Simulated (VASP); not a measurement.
# SrPd5 (P6/mmm) in VASP: notebook

Runs on SrPd5. Level: PBEsol. Tasks: single point.

Everything below comes from runs of VASP 6.6.1. Logs are shortened: lines on timing, memory, paths and dates and some standing lists are left out, and cuts for length are marked.

### 1 The cell of the first run

Symmetry: P6/mmm, No. 191, hexagonal system. Conventional cell: a = 5.401 Å, b = 5.401 Å, c = 4.407 Å, α = 90.00°, β = 90.00°, γ = 120.00°. Within 4.1 Å of Sr (site symmetry 6/mmm) lie 18 Pd at 3.12 to 3.49 Å. Pd (site symmetry -6m2) has 9 Pd at 2.70 to 3.12 Å and 3 Sr at 3.12 Å within 3.6 Å. Pd (site symmetry mmm) has 8 Pd at 2.70 Å and 4 Sr at 3.49 Å within 3.6 Å.

### 2 Single point, PBEsol

Contents of INCAR:

```
  ALGO = Normal
  EDIFF = 1E-6
  ENCUT = 520
  GGA = PS
  ISIF = 2
  ISMEAR = -1
  LASPH = T
  LCHARG = T
  LELF = T
  LREAL = F
  LVHAR = T
  LWAVE = F
  NBANDS = 39
  NELM = 80
  PREC = Accurate
  SIGMA = 0.1
```

Contents of KPOINTS:

```
k-points
0
Gamma
  5 5 5
```

Contents of POSCAR:

```
SrPd5
1.0
    5.4008838523      0.0000000000      0.0000000000
   -2.7004419262      4.6773028713      0.0000000000
    0.0000000000      0.0000000000      4.4065914693
Sr Pd
1 5
Direct
    0.0000000000      0.0000000000      0.0000000000
    0.3333333333      0.6666666667      0.0000000000
    0.6666666667      0.3333333333      0.0000000000
    0.5000000000      0.0000000000      0.5000000000
    0.5000000000      0.5000000000      0.5000000000
    0.0000000000      0.5000000000      0.5000000000
```

Potentials or basis: VASP PAW PBE potentials, release 64 (Sr_sv, Pd).

On the command line:

```
> cat potpaw_PBE.64/Sr_sv/POTCAR potpaw_PBE.64/Pd/POTCAR > POTCAR
> mpirun -np 1 vasp_std > vasp.out
```

OUTCAR:

```text
EDIFF = 1E-6
   ENCUT = 520
   GGA = PS
   ISIF = 2
   ISMEAR = -1
   LASPH = T
   LREAL = F
   NELM = 80
   PREC = Accurate

 ion  position               nearest neighbor table
   1  0.000  0.000  0.000-   2 3.12   3 3.12   3 3.12   2 3.12   3 3.12   2 3.12   4 3.49   4 3.49
                             4 3.49   4 3.49   5 3.49   5 3.49   5 3.49   5 3.49   6 3.49   6 3.49
   2  0.333  0.667  0.000-   6 2.70   6 2.70   5 2.70   5 2.70   4 2.70   4 2.70   3 3.12   1 3.12
                             1 3.12   3 3.12   3 3.12   1 3.12
   3  0.667  0.333  0.000-   6 2.70   6 2.70   5 2.70   5 2.70   4 2.70   4 2.70   2 3.12   1 3.12
                             1 3.12   2 3.12   2 3.12   1 3.12
   4  0.500  0.000  0.500-   2 2.70   3 2.70   2 2.70   3 2.70   6 2.70   6 2.70   5 2.70   5 2.70
                             1 3.49   1 3.49   1 3.49   1 3.49
   5  0.500  0.500  0.500-   2 2.70   3 2.70   2 2.70   3 2.70   6 2.70   6 2.70   4 2.70   4 2.70
                             1 3.49   1 3.49   1 3.49   1 3.49
   6  0.000  0.500  0.500-   2 2.70   3 2.70   2 2.70   3 2.70   5 2.70   5 2.70   4 2.70   4 2.70
                             1 3.49   1 3.49   1 3.49   1 3.49

  LATTYP: Found a hexagonal cell.
 ALAT       =     5.4008838523
 C/A-ratio  =     0.8159019134

  Lattice vectors:

 A1 = (   5.4008838523,   0.0000000000,   0.0000000000)
 A2 = (  -2.7004419262,   4.6773028713,   0.0000000000)
 A3 = (   0.0000000000,   0.0000000000,   4.4065914693)

Analysis of symmetry for initial positions (statically):
=====================================================================
 Subroutine PRICEL returns:
 Original cell was already a primitive cell.

 Routine SETGRP: Setting up the symmetry group for a
 hexagonal supercell.

 Subroutine GETGRP returns: Found 24 space group operations
 (whereof 24 operations were pure point group operations)
 out of a pool of 24 trial point group operations.

The static configuration has the point symmetry D_6h.

Analysis of symmetry for dynamics (positions and initial velocities):
=====================================================================
 Subroutine PRICEL returns:
 Original cell was already a primitive cell.

 Routine SETGRP: Setting up the symmetry group for a
 hexagonal supercell.

 Subroutine GETGRP returns: Found 24 space group operations
 (whereof 24 operations were pure point group operations)
 out of a pool of 24 trial point group operations.

The dynamic configuration has the point symmetry D_6h.

 Subroutine INISYM returns: Found 24 space group operations
 (whereof 24 operations are pure point group operations),
 and found     1 'primitive' translations

----------------------------------------------------------------------------------------

                                     Primitive cell

  volume of cell :     111.3174

  direct lattice vectors                    reciprocal lattice vectors
     5.400883852  0.000000000  0.000000000     0.185154880  0.106899214  0.000000000
    -2.700441926  4.677302871  0.000000000     0.000000000  0.213798428  0.000000000
     0.000000000  0.000000000  4.406591469     0.000000000  0.000000000  0.226932768

  length of vectors
     5.400883852  5.400884071  4.406591469     0.213798436  0.213798428  0.226932768

  position of ions in fractional coordinates (direct lattice)
     0.000000000  0.000000000  0.000000000
     0.333333333  0.666666667  0.000000000
     0.666666667  0.333333333  0.000000000
     0.500000000  0.000000000  0.500000000
     0.500000000  0.500000000  0.500000000
     0.000000000  0.500000000  0.500000000

  ion indices of the primitive-cell ions
   primitive index   ion index
                 1           1
                 2           2
                 3           3
                 4           4
                 5           5
                 6           6

----------------------------------------------------------------------------------------

 KPOINTS: k-points

Automatic generation of k-mesh.
 Grid dimensions read from file:
 generate k-points for:    5    5    5

 Generating k-lattice:

  Cartesian coordinates                     Fractional coordinates (reciprocal lattice)
     0.037030976  0.021379843  0.000000000     0.200000000  0.000000000  0.000000000
     0.000000000  0.042759686  0.000000000     0.000000000  0.200000000  0.000000000
     0.000000000  0.000000000  0.045386554     0.000000000  0.000000000  0.200000000

  Length of vectors
     0.042759687  0.042759686  0.045386554

  Shift w.r.t. Gamma in fractional coordinates (k-lattice)
     0.000000000  0.000000000  0.000000000

 Subroutine IBZKPT returns following result:
 ===========================================

 Found     15 irreducible k-points:

 Following reciprocal coordinates:
            Coordinates               Weight
  0.000000  0.000000  0.000000      1.000000
  0.200000  0.000000  0.000000      6.000000
  0.400000  0.000000  0.000000      6.000000
  0.200000  0.200000  0.000000      6.000000
  0.400000  0.200000  0.000000      6.000000
  0.000000  0.000000  0.200000      2.000000
  0.200000  0.000000  0.200000     12.000000
  0.400000  0.000000  0.200000     12.000000
  0.200000  0.200000  0.200000     12.000000
  0.400000  0.200000  0.200000     12.000000
  0.000000  0.000000  0.400000      2.000000
  0.200000  0.000000  0.400000     12.000000
  0.400000  0.000000  0.400000     12.000000
  0.200000  0.200000  0.400000     12.000000
  0.400000  0.200000  0.400000     12.000000
   k-points           NKPTS =     15   k-points in BZ     NKDIM =     15   number of bands    NBANDS=     39
   number of dos      NEDOS =    301   number of ions     NIONS =      6
   total plane-waves  NPLWV =  57600
   dimension x,y,z NGX =    40 NGY =   40 NGZ =   36
   dimension x,y,z NGXF=    80 NGYF=   80 NGZF=   72
   ions per type =               1   5
   NGX,Y,Z   is equivalent  to a cutoff of  12.31, 12.31, 13.58 a.u.
   NGXF,Y,Z  is equivalent  to a cutoff of  24.62, 24.62, 27.16 a.u.
 SYSTEM =  unknown system
   PREC   = accura    normal or accurate (medium, high low for compatibility)
   ISTART =      0    job   : 0-new  1-cont  2-samecut
   ICHARG =      2    charge: 1-file 2-atom 10-const
   ISPIN  =      1    spin polarized calculation?
   LNONCOLLINEAR =      F non collinear calculations
   LSORBIT =      F    spin-orbit coupling
   LASPH  =      T    aspherical Exc in radial PAW
   ENCUT  =  520.0 eV  38.22 Ry    6.18 a.u.  10.04 10.04  8.19*2*pi/ulx,y,z
   NELM   =     80;   NELMIN=  2; NELMDL= -5     # of ELM steps
   EDIFF  = 0.1E-05   stopping-criterion for ELM
   LREAL  =      F    real-space projection
   EDIFFG = 0.1E-04   stopping-criterion for IOM
   NSW    =      0    number of steps for IOM
   IBRION =     -1    ionic relax: 0-MD 1-quasi-New 2-CG
   NFREE  =      0    steps in history (QN), initial steepest desc. (CG)
   ISIF   =      2    stress and relaxation
   ISYM   =      2    0-nonsym 1-usesym 2-fastsym
   POTIM  = 0.5000    time-step for ionic-motion
   TEBEG  =    0.0;   TEEND  =   0.0 temperature during run
   PSTRESS=    0.0 pullay stress
   NELECT =      60.0000    total number of electrons
   NUPDOWN=      -1.0000    fix difference up-down
   EMIN   =  10.00;   EMAX   =-10.00  energy-range for DOS
   EFERMI =   0.00;   METHOD = LEGACY
   ISMEAR =    -1;   SIGMA  =   0.10  broadening in eV -4-tet -1-fermi 0-gaus
   EFERMI_NEDOS =   21; number of points for ismear=-14 and -15
   IALGO  =     38    algorithm
   IMIX   =      4    mixing-type and parameters
     AMIX     =   0.40;   BMIX     =  1.00
     AMIX_MAG =   1.60;   BMIX_MAG =  1.00
  volume/ion in A,a.u.               =      18.55       125.20
  Fermi-wavevector in a.u.,A,eV,Ry     =   1.332307  2.517695 24.150900  1.775041
  Thomas-Fermi vector in A             =   2.461252
   LORBIT       =      0    0 simple, 1 ext, 2 COOP (PROOUT), +10 PAW based schemes
   GGA     = PS    functional components
   LHFCALC =     F    Hartree Fock is set to
   AEXX    =    0.0000 exact exchange contribution
   IVDW    =     0    specifies the selected vdW correction
   LEPSILON=     F    determine dielectric tensor
   LRPA    =     F    only Hartree local field effects (RPA)
 non-spin polarized calculation
  energy-cutoff  :      520.00
  volume of cell :      111.32
 maximum number of plane-waves:      3006
   NGX = 21   NGY = 21   NGZ = 17

 number of electron      60.0000017 magnetization

 Free energy of the ion-electron system (eV)
  ---------------------------------------------------
  ext. energy  EPLUGINS =         0.00000000
  ---------------------------------------------------
  free energy    TOTEN  =       -33.73902256 eV

  energy without entropy =      -33.55935602  energy(sigma->0) =      -33.64918929

 E-fermi :   6.7982     XC(G=0): -11.8183

 val. band max:        6.7585368669   @ k =   0.2000   0.2000   0.0000
 cond. band min:       6.8019047641   @ k =   0.4000   0.0000   0.4000
 fundamental gap:      0.0433678973
 Fermi energy:         6.7981596368

 k-point     1 :       0.0000    0.0000    0.0000
  band No.  band energies     occupation
      1     -27.4066      2.00000
      2      -9.5273      2.00000
      3      -9.5273      2.00000
      4      -9.4747      2.00000
      5       0.3229      2.00000
      6       1.7785      2.00000
[... 31 lines left out ...]
     38      12.9216      0.00000
     39      12.9216      0.00000

 k-point     2 :       0.2000    0.0000    0.0000
  band No.  band energies     occupation
      1     -27.4063      2.00000
      2      -9.5382      2.00000
      3      -9.5271      2.00000
      4      -9.4761      2.00000
      5       0.6162      2.00000
      6       2.0280      2.00000
[... 31 lines left out ...]
     38      12.8086      0.00000
     39      13.2465      0.00000

 k-point     3 :       0.4000    0.0000    0.0000
  band No.  band energies     occupation
      1     -27.4057      2.00000
      2      -9.5551      2.00000
      3      -9.5267      2.00000
      4      -9.4785      2.00000
      5       1.2874      2.00000
      6       2.5286      2.00000
[... 31 lines left out ...]
     38      13.8826      0.00000
     39      13.9167      0.00000

 k-point     4 :       0.2000    0.2000    0.0000
  band No.  band energies     occupation
      1     -27.4058      2.00000
      2      -9.5483      2.00000
      3      -9.5303      2.00000
      4      -9.4781      2.00000
      5       1.1246      2.00000
      6       2.4274      2.00000
[... 31 lines left out ...]
     38      13.6063      0.00000
     39      14.0546      0.00000
[... 376 lines left out ...]
     38      12.7026      0.00000
     39      13.5511      0.00000

 k-point    14 :       0.2000    0.2000    0.4000
  band No.  band energies     occupation
      1     -27.4027      2.00000
      2      -9.5615      2.00000
      3      -9.5347      2.00000
      4      -9.5225      2.00000
      5       1.9403      2.00000
      6       2.0179      2.00000
[... 31 lines left out ...]
     38      13.2480      0.00000
     39      13.3581      0.00000

 k-point    15 :       0.4000    0.2000    0.4000
  band No.  band energies     occupation
      1     -27.4025      2.00000
      2      -9.5594      2.00000
      3      -9.5360      2.00000
      4      -9.5239      2.00000
      5       2.1750      2.00000
      6       2.2757      2.00000
[... 31 lines left out ...]
     38      12.6388      0.00000
     39      13.4455      0.00000

------------------------ aborting loop because EDIFF is reached ----------------------------------------

  FORCE on cell =-STRESS in cart. coord.  units (eV):
  Direction    XX          YY          ZZ          XY          YZ          ZX
  --------------------------------------------------------------------------------------
  -------------------------------------------------------------------------------------
  Total       -1.9321347     -1.9321349     -2.3843796      0.0000000      0.0000000      0.0000000
  in kB      -27.8089667    -27.8089697    -34.3180697      0.0000000      0.0000000      0.0000000
  external PRESSURE =     -29.9786687 kB  Pullay stress =       0.0000000 kB

 VOLUME and BASIS-vectors are now :
 -----------------------------------------------------------------------------
  energy-cutoff  :      520.00
  volume of cell :      111.32
      direct lattice vectors                 reciprocal lattice vectors
     5.400883852  0.000000000  0.000000000     0.185154880  0.106899214  0.000000000
    -2.700441926  4.677302871  0.000000000     0.000000000  0.213798428  0.000000000
     0.000000000  0.000000000  4.406591469     0.000000000  0.000000000  0.226932768

 POSITION                                       TOTAL-FORCE (eV/Angst)
 -----------------------------------------------------------------------------------
      0.00000      0.00000      0.00000         0.000000      0.000000      0.000000
     -0.00000      3.11820      0.00000         0.000000     -0.000000     -0.000000
      2.70044      1.55910      0.00000        -0.000000      0.000000      0.000000
      2.70044      0.00000      2.20330         0.000000      0.000000      0.000000
      1.35022      2.33865      2.20330         0.000000      0.000000      0.000000
     -1.35022      2.33865      2.20330         0.000000      0.000000      0.000000
 -----------------------------------------------------------------------------------
    total drift:                               -0.000000     -0.000000     -0.000000

  FREE ENERGIE OF THE ION-ELECTRON SYSTEM (eV)
  ---------------------------------------------------
  free  energy   TOTEN  =       -33.7390225579 eV

  energy  without entropy=      -33.5593560239  energy(sigma->0) =      -33.64918929
```

It took 54 s on 1 thread of AMD EPYC 7R13 (Zen 3), shared host; peak memory 0.22 GiB.

Results:

* Free energy: -33.7390 eV
* Pressure: -3.0 GPa
* Band gap on the k mesh: zero (bands 30 and 31 overlap by 0.48 eV)

Levels at points of the mesh, in eV from the Fermi level:
| k point | band 27 | band 28 | band 29 | band 30 | band 31 | band 32 | band 33 | band 34 |
| --- | --- | --- | --- | --- | --- | --- | --- | --- |
| (0.00, 0.00, 0.00) | -0.87 | 0.25 | 0.25 | 0.36 | 2.12 | 2.33 | 2.88 | 2.88 |

Caveat: the PAW data sets were made with another functional, which shifts forces and pressure a little.

### 3 Single point, PBEsol

This run uses another cell than the first one, of 19.10 Å³/atom.

Contents of INCAR:

```
  PREC = Accurate
  ENCUT = 520
  EDIFF = 1E-6
  ISMEAR = -1
  SIGMA = 0.1
  LREAL = F
  LASPH = T
  NELM = 100
  ALGO = Normal
  ISIF = 2
  LWAVE = F
  LCHARG = T
  GGA = PS
  LELF = T
  LVHAR = T
  NBANDS = 39
```

Contents of KPOINTS:

```
regular mesh
0
Gamma
  5 5 5
```

Changes to POSCAR since step 2:

```diff
@@ -2,5 +2,5 @@
 1.0
-    5.4008838523      0.0000000000      0.0000000000
-   -2.7004419262      4.6773028713      0.0000000000
-    0.0000000000      0.0000000000      4.4065914693
+    5.4538370708      0.0000000000      0.0000000000
+   -2.7269185354      4.7231617061      0.0000000000
+    0.0000000000      0.0000000000      4.4497961016
 Sr Pd
```

Potentials or basis: VASP PAW PBE potentials, release 64 (Sr_sv, Pd).

On the command line:

```
> cat potpaw_PBE.64/Sr_sv/POTCAR potpaw_PBE.64/Pd/POTCAR > POTCAR
> mpirun -np 1 vasp_std > vasp.out
```

Wall time 61 s (1 thread of AMD EPYC 7R13 (Zen 3), shared host); peak memory 0.24 GiB.

The run converged. Its results:

| Property | Result |
| --- | --- |
| Free energy | -33.6451 eV |
| Pressure | -6.1 GPa |
| Band gap on the k mesh | zero (bands 30 and 31 overlap by 0.46 eV) |

Stress tensor (GPa, compression positive):
```
-5.70  0.00  0.00
 0.00 -5.70  0.00
 0.00  0.00 -6.82
```

Levels at points of the mesh, in eV from the Fermi level:
| k point | band 27 | band 28 | band 29 | band 30 | band 31 | band 32 | band 33 | band 34 |
| --- | --- | --- | --- | --- | --- | --- | --- | --- |
| (0.00, 0.00, 0.00) | -0.83 | 0.23 | 0.23 | 0.34 | 2.07 | 2.32 | 2.83 | 2.83 |

Caveat: the cell stands under tension; the PAW data sets were made with another functional, which shifts forces and pressure a little.

### 4 Single point, PBEsol

This run uses another cell than the first one, of 19.66 Å³/atom.

Contents of INCAR:

```
SYSTEM = SrPd5
PREC = Accurate ; ENCUT = 520
EDIFF = 1E-6 ; ISMEAR = -1
SIGMA = 0.1 ; LREAL = .FALSE.
LASPH = .TRUE. ; NELM = 60
ALGO = Normal ; ISIF = 2
LWAVE = .FALSE. ; LCHARG = .TRUE.
GGA = PS ; LELF = .TRUE.
LVHAR = .TRUE. ; NBANDS = 39
```

Contents of KPOINTS:

```
regular mesh
0
G
  5 5 5
  0 0 0
```

Changes to POSCAR since step 3:

```diff
@@ -2,5 +2,5 @@
 1.0
-    5.4538370708      0.0000000000      0.0000000000
-   -2.7269185354      4.7231617061      0.0000000000
-    0.0000000000      0.0000000000      4.4497961016
+    5.5057815025      0.0000000000      0.0000000000
+   -2.7528907512      4.7681469060      0.0000000000
+    0.0000000000      0.0000000000      4.4921776628
 Sr Pd
```

On the command line:

```
> cat potpaw_PBE.64/Sr_sv/POTCAR potpaw_PBE.64/Pd/POTCAR > POTCAR
> mpirun -np 1 vasp_std > vasp.out
```

Wall time 60 s (1 thread of AMD EPYC 7R13 (Zen 3), shared host); peak memory 0.24 GiB.

Results (log left out):

```yaml
Free_energy: -33.4936 eV
Pressure: -8.6 GPa
Band_gap_on_the_k_mesh: zero (bands 30 and 31 overlap by 0.44 eV)
```

Stress tensor (GPa, compression positive):
```
-8.10  0.00  0.00
 0.00 -8.10  0.00
 0.00  0.00 -9.60
```

Levels at points of the mesh, in eV from the Fermi level:
```tsv
k point	band 28	band 29	band 30	band 31	band 32	band 33
(0.00, 0.00, 0.00)	0.21	0.21	0.32	2.02	2.32	2.79
```

Caveat: the cell stands under tension; the PAW data sets were made with another functional, which shifts forces and pressure a little.

### 5 Overview

| cell | gap on the mesh (eV) | pressure (GPa) |
| --- | --- | --- |
| a = 5.401, b = 5.401, c = 4.407 Å, angles 90.0, 90.0, 120.0°, 6 atoms | none | -3.0 |
| a = 5.454, b = 5.454, c = 4.450 Å, angles 90.0, 90.0, 120.0°, 6 atoms | none | -6.1 |
| a = 5.506, b = 5.506, c = 4.492 Å, angles 90.0, 90.0, 120.0°, 6 atoms | none | -8.6 |

Alike in all rows: task single point; level PBEsol; potentials or basis VASP PAW PBE potentials, release 64 (Sr_sv, Pd); no spin polarisation; k mesh 5 × 5 × 5; cutoff (eV) 520; smearing fermi-dirac 0.1 eV.

Caveats: the PAW data sets were made with another functional, which shifts forces and pressure a little; the cell stands under tension (at least some runs).

Absolute energies hang on the potentials; compare differences alone.
